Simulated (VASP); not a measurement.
# Hf7AsO16 (a cell with a defect) in VASP: single point with PBE

Aim: the single point of Hf7AsO16 (a cell with a defect) with PBE.

Program: VASP 6.6.1. These are calculated values, not measurements. Logs are shortened: lines on timing, memory, paths and dates and some standing lists are left out, and cuts for length are marked.

### Step 1. The cell of the first run

The cell holds a defect, 24 atoms: a = 7.471 Å, b = 6.784 Å, c = 7.336 Å, α = 63.75°, β = 65.72°, γ = 61.72°.

### Step 2. Single point, PBE

Contents of INCAR:

```
SYSTEM = Hf7AsO16
ALGO = Normal
EDIFF = 1E-6
ENCUT = 520
GGA = PE
GGA_COMPAT = .False.
ISIF = 2
ISMEAR = -1
LASPH = .True.
LCHARG = .False.
LREAL = .False.
LWAVE = .False.
NBANDS = 104
NELECT = 172.0
NELM = 120
PREC = Accurate
SIGMA = 0.01
```

Contents of KPOINTS:

```
k-points
0
Gamma
  1 1 1
  0 0 0
```

Contents of POSCAR:

```
Hf7AsO16
1.0
   -0.8929106187      5.2124939765      5.2775973300
    4.2687115496      0.0000000000      5.2725637241
    5.1616221682      5.2124939765     -0.0050336059
Hf As O
7 1 16
Direct
    0.4403243304      0.2662207557      0.0206493857
    0.9383208737      0.7728611052      0.5125974006
    0.0109107428      0.7802504629      0.9439962582
    0.5110700499      0.2709193032      0.4372338157
    0.0599381615      0.2271511647      0.4883498530
    0.5523079403      0.7441404157      0.9720237077
    0.9850680765      0.2266272784      0.0528681034
    0.5182247426      0.6646406518      0.5362944983
    0.1054845132      0.8578929660      0.6137259886
    0.6449213068      0.3370321753      0.1024802409
    0.0964016038      0.4195152128      0.1317985270
    0.6143024684      0.9356119022      0.6444893719
    0.3524146656      0.6485291969      0.9257600781
    0.8666370749      0.1635378814      0.3853302087
    0.3837731366      0.1203955406      0.3469670403
    0.8883160283      0.5842326311      0.8633394895
    0.3029752607      0.0357104861      0.0402012730
    0.8000007795      0.5302214425      0.5400501857
    0.0477520062      0.1239588867      0.8006495004
    0.5576199268      0.6048684200      0.2959139574
    0.1927263849      0.4711405286      0.4722546028
    0.6961002984      0.9706699649      0.9676750709
    0.4723260511      0.3807998692      0.6891400785
    0.9544313929      0.8802444781      0.1984826415
```

Potentials or basis: VASP PAW PBE potentials, release 64 (Hf_pv, As, O).

On the command line:

```
$ cat potpaw_PBE.64/Hf_pv/POTCAR potpaw_PBE.64/As/POTCAR potpaw_PBE.64/O/POTCAR > POTCAR
$ mpirun -np 1 vasp_gam > vasp.out
```

OUTCAR:

```text
SYSTEM = Hf7AsO16
   EDIFF = 1E-6
   ENCUT = 520
   GGA = PE
   ISIF = 2
   ISMEAR = -1
   LASPH = .True.
   LREAL = .False.
   NELECT = 172.0
   NELM = 120
   PREC = Accurate

 ion  position               nearest neighbor table
   1  0.440  0.266  0.021-  22 2.07  15 2.09  23 2.15  10 2.15  17 2.17  13 2.19  11 2.20   4 3.32
                             6 3.38   5 3.44   7 3.44   3 3.45   6 3.56
   2  0.938  0.773  0.513-  24 2.06   9 2.07  21 2.07  12 2.12  18 2.23  14 2.25  16 2.27   4 3.39
                             6 3.42   5 3.44   7 3.44   3 3.45   5 3.52
   3  0.011  0.780  0.944-  22 2.05  24 2.08   9 2.11  11 2.13  19 2.20  13 2.23  16 2.29   7 3.36
                             5 3.40   2 3.45   1 3.45   6 3.47   7 3.56
   4  0.511  0.271  0.437-  21 2.08  12 2.08  15 2.10  23 2.15  10 2.16  20 2.17  14 2.30   8 3.09
                             1 3.32   5 3.38   2 3.39   7 3.48   6 3.53
   5  0.060  0.227  0.488-  19 2.05  15 2.10  18 2.11  14 2.15   9 2.16  21 2.24  11 2.31   4 3.38
                             3 3.40   1 3.44   2 3.44   7 3.46   2 3.52
   6  0.552  0.744  0.972-  17 2.06  13 2.07  12 2.14  20 2.14  16 2.16  22 2.24  10 2.33   1 3.38
                             2 3.42   3 3.47   7 3.48   4 3.53   1 3.56
   7  0.985  0.227  0.053-  19 2.06  17 2.08  16 2.13  14 2.14  24 2.19  10 2.20  11 2.20   3 3.36
                             2 3.44   1 3.44   5 3.46   6 3.48   4 3.48   3 3.56
   8  0.518  0.665  0.536-  20 1.86  18 1.86  23 1.87   4 3.09
   9  0.105  0.858  0.614-   2 2.07   3 2.11   5 2.16
  10  0.645  0.337  0.102-   1 2.15   4 2.16   7 2.20   6 2.33
  11  0.096  0.420  0.132-   3 2.13   7 2.20   1 2.20   5 2.31
  12  0.614  0.936  0.644-   4 2.08   2 2.12   6 2.14
  13  0.352  0.649  0.926-   6 2.07   1 2.19   3 2.23
  14  0.867  0.164  0.385-   7 2.14   5 2.15   2 2.25   4 2.30
  15  0.384  0.120  0.347-   1 2.09   5 2.10   4 2.10
  16  0.888  0.584  0.863-   7 2.13   6 2.16   2 2.27   3 2.29
  17  0.303  0.036  0.040-   6 2.06   7 2.08   1 2.17
  18  0.800  0.530  0.540-   8 1.86   5 2.11   2 2.23
  19  0.048  0.124  0.801-   5 2.05   7 2.06   3 2.20
  20  0.558  0.605  0.296-   8 1.86   6 2.14   4 2.17
  21  0.193  0.471  0.472-   2 2.07   4 2.08   5 2.24
  22  0.696  0.971  0.968-   3 2.05   1 2.07   6 2.24
  23  0.472  0.381  0.689-   8 1.87   1 2.15   4 2.15
  24  0.954  0.880  0.198-   2 2.06   3 2.08   7 2.19

  LATTYP: Found a base centered monoclinic cell.
 ALAT       =    10.3232492453
 B/A-ratio  =     1.0098552990
 C/A-ratio  =     0.6571515134
 COS(beta)  =    -0.6284796799

  Lattice vectors:

 A1 = (  -5.1616221683,   5.2124939765,   0.0050336059)
 A2 = (  -5.1616221682,  -5.2124939765,   0.0050336059)
 A3 = (   4.2687115496,   0.0000000000,   5.2725637241)

Analysis of symmetry for initial positions (statically):
=====================================================================
 Subroutine PRICEL returns:
 Original cell was already a primitive cell.

 Routine SETGRP: Setting up the symmetry group for a
 base centered monoclinic supercell.

 Subroutine GETGRP returns: Found  1 space group operations
 (whereof  1 operations were pure point group operations)
 out of a pool of  4 trial point group operations.

The static configuration has the point symmetry C_1 .

Analysis of symmetry for dynamics (positions and initial velocities):
=====================================================================
 Subroutine PRICEL returns:
 Original cell was already a primitive cell.

 Routine SETGRP: Setting up the symmetry group for a
 base centered monoclinic supercell.

 Subroutine GETGRP returns: Found  1 space group operations
 (whereof  1 operations were pure point group operations)
 out of a pool of  4 trial point group operations.

The dynamic configuration has the point symmetry C_1 .

 Subroutine INISYM returns: Found  1 space group operations
 (whereof  1 operations are pure point group operations),
 and found     1 'primitive' translations

----------------------------------------------------------------------------------------

                                     Primitive cell

  volume of cell :     283.9399

  direct lattice vectors                    reciprocal lattice vectors
    -0.892910619  5.212493977  5.277597330    -0.096792351  0.095923372  0.078363895
     4.268711550  0.000000000  5.272563724     0.096977163 -0.095923372  0.111147536
     5.161622168  5.212493977 -0.005033606     0.096792351  0.095923372 -0.078363895

  length of vectors
     7.471306205  6.783938865  7.335697799     0.157197178  0.175953511  0.157197178

  position of ions in fractional coordinates (direct lattice)
     0.440324330  0.266220756  0.020649386
     0.938320874  0.772861105  0.512597401
     0.010910743  0.780250463  0.943996258
     0.511070050  0.270919303  0.437233816
     0.059938161  0.227151165  0.488349853
     0.552307940  0.744140416  0.972023708
[... 16 lines left out ...]
     0.472326051  0.380799869  0.689140079
     0.954431393  0.880244478  0.198482642

  ion indices of the primitive-cell ions
   primitive index   ion index
                 1           1
                 2           2
                 3           3
                 4           4
                 5           5
                 6           6
[... 16 lines left out ...]
                23          23
                24          24

----------------------------------------------------------------------------------------

 KPOINTS: k-points

Automatic generation of k-mesh.
 Grid dimensions read from file:
 generate k-points for:    1    1    1

 Generating k-lattice:

  Cartesian coordinates                     Fractional coordinates (reciprocal lattice)
    -0.096792351  0.095923372  0.078363895     1.000000000  0.000000000  0.000000000
     0.096977163 -0.095923372  0.111147536    -0.000000000  1.000000000  0.000000000
     0.096792351  0.095923372 -0.078363895     0.000000000  0.000000000  1.000000000

  Length of vectors
     0.157197178  0.175953511  0.157197178

  Shift w.r.t. Gamma in fractional coordinates (k-lattice)
     0.000000000  0.000000000  0.000000000

 Subroutine IBZKPT returns following result:
 ===========================================

 Found      1 irreducible k-points:

 Following reciprocal coordinates:
            Coordinates               Weight
  0.000000  0.000000  0.000000      1.000000
   k-points           NKPTS =      1   k-points in BZ     NKDIM =      1   number of bands    NBANDS=    104
   number of dos      NEDOS =    301   number of ions     NIONS =     24
   total plane-waves  NPLWV = 156800
   dimension x,y,z NGX =    56 NGY =   50 NGZ =   56
   dimension x,y,z NGXF=   112 NGYF=  100 NGZF=  112
   ions per type =               7   1  16
   NGX,Y,Z   is equivalent  to a cutoff of  12.46, 12.25, 12.69 a.u.
   NGXF,Y,Z  is equivalent  to a cutoff of  24.92, 24.51, 25.38 a.u.
 SYSTEM =  Hf7AsO16
   PREC   = accura    normal or accurate (medium, high low for compatibility)
   ISTART =      0    job   : 0-new  1-cont  2-samecut
   ICHARG =      2    charge: 1-file 2-atom 10-const
   ISPIN  =      1    spin polarized calculation?
   LNONCOLLINEAR =      F non collinear calculations
   LSORBIT =      F    spin-orbit coupling
   LASPH  =      T    aspherical Exc in radial PAW
   ENCUT  =  520.0 eV  38.22 Ry    6.18 a.u.  13.89 12.61 13.64*2*pi/ulx,y,z
   NELM   =    120;   NELMIN=  2; NELMDL= -5     # of ELM steps
   EDIFF  = 0.1E-05   stopping-criterion for ELM
   LREAL  =      F    real-space projection
   EDIFFG = 0.1E-04   stopping-criterion for IOM
   NSW    =      0    number of steps for IOM
   IBRION =     -1    ionic relax: 0-MD 1-quasi-New 2-CG
   NFREE  =      0    steps in history (QN), initial steepest desc. (CG)
   ISIF   =      2    stress and relaxation
   ISYM   =      2    0-nonsym 1-usesym 2-fastsym
   POTIM  = 0.5000    time-step for ionic-motion
   TEBEG  =    0.0;   TEEND  =   0.0 temperature during run
   PSTRESS=    0.0 pullay stress
   NELECT =     172.0000    total number of electrons
   NUPDOWN=      -1.0000    fix difference up-down
   EMIN   =  10.00;   EMAX   =-10.00  energy-range for DOS
   EFERMI =   0.00;   METHOD = LEGACY
   ISMEAR =    -1;   SIGMA  =   0.01  broadening in eV -4-tet -1-fermi 0-gaus
   EFERMI_NEDOS =   21; number of points for ismear=-14 and -15
   IALGO  =     38    algorithm
   IMIX   =      4    mixing-type and parameters
     AMIX     =   0.40;   BMIX     =  1.00
     AMIX_MAG =   1.60;   BMIX_MAG =  1.00
  volume/ion in A,a.u.               =      11.83        79.84
  Fermi-wavevector in a.u.,A,eV,Ry     =   1.385188  2.617627 26.106138  1.918747
  Thomas-Fermi vector in A             =   2.509622
   LORBIT       =      0    0 simple, 1 ext, 2 COOP (PROOUT), +10 PAW based schemes
   GGA     = PE    functional components
   LHFCALC =     F    Hartree Fock is set to
   AEXX    =    0.0000 exact exchange contribution
   IVDW    =     0    specifies the selected vdW correction
   LEPSILON=     F    determine dielectric tensor
   LRPA    =     F    only Hartree local field effects (RPA)
 non-spin polarized calculation
  energy-cutoff  :      520.00
  volume of cell :      283.94
 maximum number of plane-waves:      3825
 NGX is ok and might be reduce to    54
   NGX = 27   NGY = 25   NGZ = 27

 number of electron     172.0000004 magnetization

 Free energy of the ion-electron system (eV)
  ---------------------------------------------------
  ext. energy  EPLUGINS =         0.00000000
  ---------------------------------------------------
  free energy    TOTEN  =      -226.33534107 eV

  energy without entropy =     -226.33534107  energy(sigma->0) =     -226.33534107

 E-fermi :   3.7969     XC(G=0): -11.2383

 val. band max:        3.5025426678   @ k =   0.0000   0.0000   0.0000
 cond. band min:       7.4353991637   @ k =   0.0000   0.0000   0.0000
 fundamental gap:      3.9328564959
 Fermi energy:         3.7969053248

 k-point     1 :       0.0000    0.0000    0.0000
  band No.  band energies     occupation
      1     -26.7392      2.00000
      2     -26.7119      2.00000
      3     -26.7064      2.00000
      4     -26.6712      2.00000
      5     -26.6698      2.00000
      6     -26.6233      2.00000
[... 90 lines left out ...]
     97       8.7508      0.00000
     98       8.8324      0.00000
 [bands above 98 left out]

------------------------ aborting loop because EDIFF is reached ----------------------------------------

  FORCE on cell =-STRESS in cart. coord.  units (eV):
  Direction    XX          YY          ZZ          XY          YZ          ZX
  --------------------------------------------------------------------------------------
  -------------------------------------------------------------------------------------
  Total        8.9543036      9.9492222      7.8096488     -0.0190773      0.2766954      2.1477075
  in kB       50.5261298     56.1401216     44.0672269     -0.1076469      1.5612994     12.1187928
  external PRESSURE =      50.2444928 kB  Pullay stress =       0.0000000 kB

 VOLUME and BASIS-vectors are now :
 -----------------------------------------------------------------------------
  energy-cutoff  :      520.00
  volume of cell :      283.94
      direct lattice vectors                 reciprocal lattice vectors
    -0.892910619  5.212493977  5.277597330    -0.096792351  0.095923372  0.078363895
     4.268711550  0.000000000  5.272563724     0.096977163 -0.095923372  0.111147536
     5.161622168  5.212493977 -0.005033606     0.096792351  0.095923372 -0.078363895

 POSITION                                       TOTAL-FORCE (eV/Angst)
 -----------------------------------------------------------------------------------
      0.84983      2.40282      3.72742         0.146101      0.151115     -0.034454
      5.10712      7.56290      9.02446        -0.095844      0.068140      0.095245
      8.19347      4.97745      4.16675        -0.132907     -0.065431      0.073945
      2.95697      4.94303      4.12346        -0.111320     -0.107963     -0.143416
      3.43680      2.85795      1.51154        -0.166453      0.099298     -0.056494
      7.70058      7.94557      6.83349        -0.128784      0.187508      0.247399
[... 16 lines left out ...]
      4.76086      6.05414      4.49707        -0.284801     -0.012622     -0.393359
      3.92978      6.00956      9.67725         0.048443      0.087893     -0.265850
 -----------------------------------------------------------------------------------
    total drift:                                0.000396     -0.000222      0.000308

  FREE ENERGIE OF THE ION-ELECTRON SYSTEM (eV)
  ---------------------------------------------------
  free  energy   TOTEN  =      -226.3353410679 eV

  energy  without entropy=     -226.3353410678  energy(sigma->0) =     -226.33534107
```

It took 97 s on 1 thread of Intel Xeon (Emerald Rapids), shared host; peak memory 0.39 GiB.

Results:

| Quantity | Value |
| --- | --- |
| Free energy | -226.3353 eV |
| Largest force | 0.486 eV/Å |

Forces on the atoms (eV/Å):
```
Hf   0.146  0.151 -0.034
Hf  -0.096  0.068  0.095
Hf  -0.133 -0.065  0.074
Hf  -0.111 -0.108 -0.143
Hf  -0.166  0.099 -0.056
Hf  -0.129  0.188  0.247
Hf   0.223 -0.087 -0.085
As   0.244  0.043  0.235
O    0.376 -0.048 -0.216
O   -0.102  0.190 -0.019
O   -0.236  0.112  0.105
O    0.119 -0.050  0.060
O    0.142 -0.008 -0.167
O   -0.168 -0.119  0.152
O    0.197 -0.244  0.087
O    0.149 -0.080 -0.066
O    0.116  0.041 -0.116
O   -0.017  0.208  0.056
O   -0.046 -0.071  0.186
O   -0.158 -0.268 -0.108
O   -0.152  0.033  0.144
O    0.039 -0.060  0.228
O   -0.285 -0.013 -0.393
O    0.048  0.088 -0.266
```

Caveat: the k points lie up to 1.11 Å⁻¹ apart, too coarse for converged energies, forces and pressures; the cell carries a net charge on a neutralising background, which shifts energy and pressure; the cell is charged against a uniform background, so pressure and absolute levels hang on convention; spin-orbit coupling is left out, which moves the levels of the heavy elements.
